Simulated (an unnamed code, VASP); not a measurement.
# BPO4 (I-4) in two plane-wave programs, part 2 of 2

One calculation is typed for both programs; each brings its own data sets. How far apart do they land? The cell is taken from a series of runs on this material, whose earlier steps may have relaxed, scaled, displaced or heated it; both programs get it as it stands.

VASP 6.6.1 and the unnamed code.

So far: Set-up; VASP: relaxation of cell and atoms, r2SCAN.

**3. The unnamed code: relaxation of cell and atoms, r2SCAN**

Level of this step: the unnamed code beside VASP: Kohn-Sham DFT, plane waves, r2SCAN (unnamed code).

The unnamed code runs on its default PAW (the set named soft_2) files.

The same cell, functional, mesh and smearing now go to the unnamed code.

Contents of input.yaml:

```yaml
crystal:
  lattice:
    - [-2.1719222, 2.1719222, 3.3267979]
    - [2.1719222, -2.1719222, 3.3267979]
    - [2.1719222, 2.1719222, -3.3267979]
  atoms:
    - { symbol: B, position: [0.25, 0.75, 0.5] }
    - { symbol: P, position: [0.0, 0.0, 0.0] }
    - { symbol: O, position: [0.26534441, 0.38482013, 0.39679595] }
    - { symbol: O, position: [0.61517987, 0.01197582, 0.88052428] }
    - { symbol: O, position: [0.98802418, 0.86854846, 0.60320405] }
    - { symbol: O, position: [0.13145154, 0.73465559, 0.11947572] }
basis:
  ecutwfc: 500
  xc_grid: 2
hamiltonian:
  xc: r2scan
kpoints:
  mp_grid: { grid: [9, 9, 9] }
scf:
  occupations: { method: fermi_dirac, width: 0.01 }
  max_iter: 150
output:
  forces: true
  stress: true
relax:
  f_tol: 0.01
  max_steps: 60
  cell: {}
checkpoint:
  write: "../r2scan.run"
  compress: false
  write_wavefunctions: false
  write_every: 100000
```

The run is started by

```sh
dft run input.yaml --threads 1 --pin off --max-ram 2355MiB --backend cpu --events-out ev --progress --plain --runs-dir out
```

Numbers of over 12 decimals in the logs are rounded to 6 here.

Log:

```text
Engine: dft, aarch64-unknown-linux-gnu
Pseudopotentials: kind: paw
Pseudopotential: B, paw, valence charge 3, recommended cutoff 500 eV (meta_gga), B.paw
Pseudopotential: P, paw, valence charge 5, recommended cutoff 500 eV (meta_gga), P.paw
Pseudopotential: O, paw, valence charge 6, recommended cutoff 500 eV (meta_gga), O.paw
Functional definition: r2SCAN
  parameter k0 = 0.174
  parameter k1 = 0.065
  parameter a1 = 4.9479
  exchange = r2scan_x(k0 = k0, k1 = k1, a1 = a1)
  correlation = r2scan_c
Crystal: 6 atoms, lattice volume = 62.773 Å³
Basis set: ecut = 500 eV, 1581 PW (Γ), exchange–correlation on 72×72×72 points (8 copies of the dense FFT grid, shifted against one another)
Bands: 22, of which v1, the nominal top of the filled ones, is band 16 counted from 1 (15 counted from 0)
Symmetry: 4 space group operations
Space group: I-4 (ITA 82), of the structure as read, at distance tolerance 4.0e-5 Å
k-points: 105 of 729 (time reversal used)
Non-local potential: B, projectors of the file, l = 0: 2, l = 1: 2, l = 2: 1
Non-local potential: P, projectors of the file, l = 0: 2, l = 1: 2, l = 2: 2
Non-local potential: O, projectors of the file, l = 0: 2, l = 1: 2, l = 2: 1
PAW form: soft (Blöchl's): semilocal exchange-correlation on the pseudo side does not see the compensation charge
PAW frozen core: B, regenerated for the run's functional (the file was generated under x = pbe(κ = 0.804, μ = 0.219515), c = pbe(β = 0.066725))
PAW frozen core: P, regenerated for the run's functional (the file was generated under x = pbe(κ = 0.804, μ = 0.219515), c = pbe(β = 0.066725))
PAW frozen core: O, regenerated for the run's functional (the file was generated under x = pbe(κ = 0.804, μ = 0.219515), c = pbe(β = 0.066725))
PAW one-centre angular grid: B, 302 points (default); XC on 160 Gauss nodes
PAW one-centre angular grid: P, 302 points (default); XC on 160 Gauss nodes
PAW one-centre angular grid: O, 302 points (default); XC on 160 Gauss nodes
Initial density: superposition of atomic densities (neutral atoms: chi_scale 0, normalization atom), corrected by the library's trained network
Initial wavefunctions: pseudopotential atomic-orbital guess
Functional: x = r2scan, c = r2scan; τ floored in thin density (d = 2e-4 eV/Å³)
SCF iter   1: F=—  HF=-3194.332899 eV  |F-HF|=—  |Δ(HF+E_count)|=         —  Δρ=9.70e-3  dr2=5.41e-2  dr2_τ=7.03e-1  ethr=1.77e-3  ⟨swp⟩=7.8  Hψ=15186  notcnv=0
preconditioner: auto → none  [insulator: Δε(μ)=8.337 eV  Ē_g=19.535 eV  σ=0.010 eV  W_gap=1.00  n_scr=14 (ndim 8)  ℏωp=26.5 eV  f_vac=0.131  D(μ)=0.00/eV (n_scr^D=0)  ε∞_Penn≈2.8]
SCF iter   2: F=—  HF=-3194.530350 eV  |F-HF|=—  |Δ(HF+E_count)|=   1.97e-1  Δρ=5.45e-3  dr2=6.93e-3  dr2_τ=1.68e-3  ethr=1.69e-4  ⟨swp⟩=3.1  Hψ=5725  notcnv=0  defer=186
SCF iter   3: F=—  HF=-3194.530834 eV  |F-HF|=—  |Δ(HF+E_count)|=   4.83e-4  Δρ=1.91e-3  dr2=1.03e-3  dr2_τ=1.44e-4  ethr=2.16e-5  ⟨swp⟩=3.3  Hψ=4096  notcnv=0  defer=81
automatic band count: iteration 3 solves 21 bands in place of 22: the levels show a gap, and the empty bands left out lie too high to hold charge; the band table lists the bands solved (type scf.n_extra_bands for more)
SCF iter   4: F=—  HF=-3194.530935 eV  |F-HF|=—  |Δ(HF+E_count)|=   1.02e-4  Δρ=3.32e-4  dr2=4.34e-5  dr2_τ=7.35e-6  ethr=3.22e-6  ⟨swp⟩=2.3  Hψ=3882  notcnv=0  defer=81
SCF iter   5: F=—  HF=-3194.530928 eV  |F-HF|=—  |Δ(HF+E_count)|=   7.57e-6  Δρ=1.02e-4  dr2=2.34e-6  dr2_τ=4.15e-7  ethr=1.36e-7  ⟨swp⟩=2.5  Hψ=4100  notcnv=0  defer=81
SCF iter   6: F=—  HF=-3194.530929 eV  |F-HF|=—  |Δ(HF+E_count)|=   1.26e-6  Δρ=2.19e-5  dr2=1.60e-7  dr2_τ=1.95e-8  ethr=7.30e-9  ⟨swp⟩=2.1  Hψ=3644  notcnv=0  defer=81
SCF iter   7: F=-3194.530929 eV  HF=-3194.530929 eV  |F-HF|=3.08e-9  |Δ(HF+E_count)|=   7.96e-8  Δρ=4.97e-6  dr2=3.68e-9  dr2_τ=8.29e-10  ethr=3.13e-10  ⟨swp⟩=5.0  Hψ=8434  notcnv=0
SCF 1 converged in 7 iterations: F = -3194.530929 eV  dr2 = 3.68e-9
  greatest PAW one-centre occupation: 0.872 electrons in one spin orbital (limit 2), on the O atom at site 5 (counted from 0), in its partial waves of l = 0
relax step   1: F+E_penalty+E_count = -3194.53092912 eV  Δ(F+E_penalty+E_count) = +0.000e0 eV  max|allowed force component| = 1.778e-1 eV/Å  Δτ_max = 0.0000 Å  P = +1.259 GPa  Ω = 62.773 Å³  (7 SCF iters, dr2 threshold 1.00e-7 eV, accepted)
[...]
relax step   2: F+E_penalty+E_count = -3194.53244180 eV  Δ(F+E_penalty+E_count) = -1.513e-3 eV  max|allowed force component| = 9.180e-2 eV/Å  Δτ_max = 0.0013 Å  P = +0.675 GPa  Ω = 62.929 Å³  energy of the carried Pulay correction = -9.085e-5 eV  (4 SCF iters, dr2 threshold 6.00e-7 eV, accepted)
[...]
relax step   3: F+E_penalty+E_count = -3194.53297426 eV  Δ(F+E_penalty+E_count) = -5.325e-4 eV  max|allowed force component| = 7.166e-3 eV/Å  Δτ_max = 0.0013 Å  P = +0.025 GPa  Ω = 63.098 Å³  energy of the carried Pulay correction = -1.890e-4 eV  (4 SCF iters, dr2 threshold 6.00e-7 eV, accepted)
[...]
relax step   4: F+E_penalty+E_count = -3194.53298161 eV  Δ(F+E_penalty+E_count) = -7.350e-6 eV  max|allowed force component| = 4.956e-3 eV/Å  Δτ_max = 0.0002 Å  P = +0.008 GPa  Ω = 63.094 Å³  energy of the carried Pulay correction = -1.870e-4 eV  (6 SCF iters, accepted)
[...]
relax step   5: F+E_penalty+E_count = -3194.53316969 eV  Δ(F+E_penalty+E_count) = -1.881e-4 eV  max|allowed force component| = 4.912e-3 eV/Å  Δτ_max = 0.0000 Å  P = +0.004 GPa  Ω = 63.094 Å³  stress off target by 2.34e-2 GPa  SCF on the basis re-selected at this cell (its energy is not comparable with the rows above)  (5 SCF iters)
basis re-selected at this cell: Δ(F+E_penalty+E_count) = -1.881e-4 eV, ΔP = -0.003 GPa vs the last step (what re-selecting the basis moved, of the pressure what is left beyond the Pulay correction that the steps carried, after the strain that the cell walked since its last selection, with what the two solves' SCF thresholds leave and, on support functions, any second-order correction that the steps lacked; it is no m [...]
SCF converged after 5 iterations
Free energy (F): -3194.533170 eV
Harris-Foulkes:  -3194.533170 eV  (|F-HF|=2.73e-12)
Internal energy: -3194.533170 eV  (E = F + TS)
E sigma→0 (E₀):  -3194.533170 eV
Fermi energy:    6.529096 eV
--- Per-component energies (eV) ---
  E_band       = -167.680341
  E_kinetic    = 844.706220
  E_local      = -1995.811307  (includes V_loc(G=0)·N_el)
  E_nonlocal   = 230.646693
  E_hartree    = 708.113737
  E_xc         = -385.229137
  E_vxc        = -533.813103  (∫ρ·V_xc dr)
  E_paw        = -1299.499958  (= ΣΔE_a)
  E_vpaw       = -163.470008  (= ΣTr[D̂ρ^β])
  E_aug_tail   = 0.004187  (compensation charges beyond the density's cutoff)
  E_vtau       = 33.829482  (kinetic-family band-sum trace: ∫τ·v_τ [+ j·A + Jᵃ·Aᵃ] dr)
  E_ewald      = -1297.226556
  E_core_change = -0.237048  (= ΣΔE_core)
  E_smearing   = -0.000000  (= −TS)
  E_closure    = 0.000000  (closes the sum)
  Σ components = -3194.533170   (vs F -3194.533170, Δ=0.00e0)
--- Forces (eV/Å), atoms counted from 1 ---
  atom   1  B      0.00000000    -0.00000000     0.00000000
  atom   2  P     -0.00000000     0.00000000     0.00000000
  atom   3  O      0.00023987     0.00491161    -0.00100432
  atom   4  O      0.00491161    -0.00023987     0.00100432
  atom   5  O     -0.00023987    -0.00491161    -0.00100432
  atom   6  O     -0.00491161     0.00023987     0.00100432
  max |Σ_I F_I| component: 1.08e-16 eV/Å
--- Stress (GPa, compression-positive) ---
        0.018307       0.000007       0.000000
       -0.000007       0.018307       0.000000
        0.000000       0.000000      -0.023399
  P = ⅓ Tr σ = 0.0044 GPa (0.044 kbar)
--- Relaxed structure (4 steps of the walk, 4 accepted, 1 SCFs on fresh bases) ---
  F+E_penalty+E_count = -3194.53316969 eV   max|allowed force component| = 4.912e-3 eV/Å   (the final SCF, on the basis selected at the relaxed cell)
  cell:  # Å, volume = 63.0943 Å³
    - [-2.176229, 2.176229, 3.330591]
    - [2.176229, -2.176229, 3.330591]
    - [2.176229, 2.176229, -3.330591]
  atoms:
    - { symbol: B, position: [0.250000, 0.750000, 0.500000] }
    - { symbol: P, position: [0, 0, 0] }
    - { symbol: O, position: [0.265378, 0.385496, 0.397070] }
    - { symbol: O, position: [0.614504, 0.011574, 0.879882] }
    - { symbol: O, position: [0.988426, 0.868307, 0.602930] }
    - { symbol: O, position: [0.131693, 0.734622, 0.120118] }
```

It took 2.2 min on 1 thread of Arm Neoverse V2, shared host; peak memory 0.45 GiB.

Reading the cycles: dr2 is the Hartree energy of the density residual (eV), the measure of convergence; HF is the Harris–Foulkes estimate of the energy, which meets the free energy F at convergence.

**4. Differences**

Known differences besides the potentials themselves: VASP keeps PBE cores, the unnamed code makes them for the functional; the cutoff is 500 eV in the unnamed code and 660 eV in VASP; the unnamed code adds a Pulay correction to the stress that steers its cell, VASP none. Total energies have different zeros and are not compared.

The two programs side by side:

```tsv
quantity	unnamed code	VASP	difference
volume (Å³)	63.09	62.84	+0.41 %
edge a after relaxation, in the typed setting (Å)	4.535	4.530	+0.10 %
```

**5. What came out**

```yaml
difference_in_volume_relaxation_of_cell_and_atoms_r2scan: 0.41 %
```

**Reading.** The difference in volume is 0.41 % (relaxation of cell and atoms, r2SCAN), within the 1.2 % picked in this series as the mark of a large difference, as far as the stopping tolerances let one tell. How closely two codes agree says nothing of how well the functional describes the real material.

[Lines on the potential files, build, host, timing and source positions are cut from VASP's logs without a mark.]

[Logs are printed without paths, hosts, clocks, repeated set-up lines and the standing remarks that a program may print on its own settings, such as how far it seeks lower states.]

[Hosts, paths, dates, database ids (printed as entryN), source tags and the programs' standing remarks are cut or masked in the printed files.]

[VASP runs that did not converge can be left out without a line of their own.]
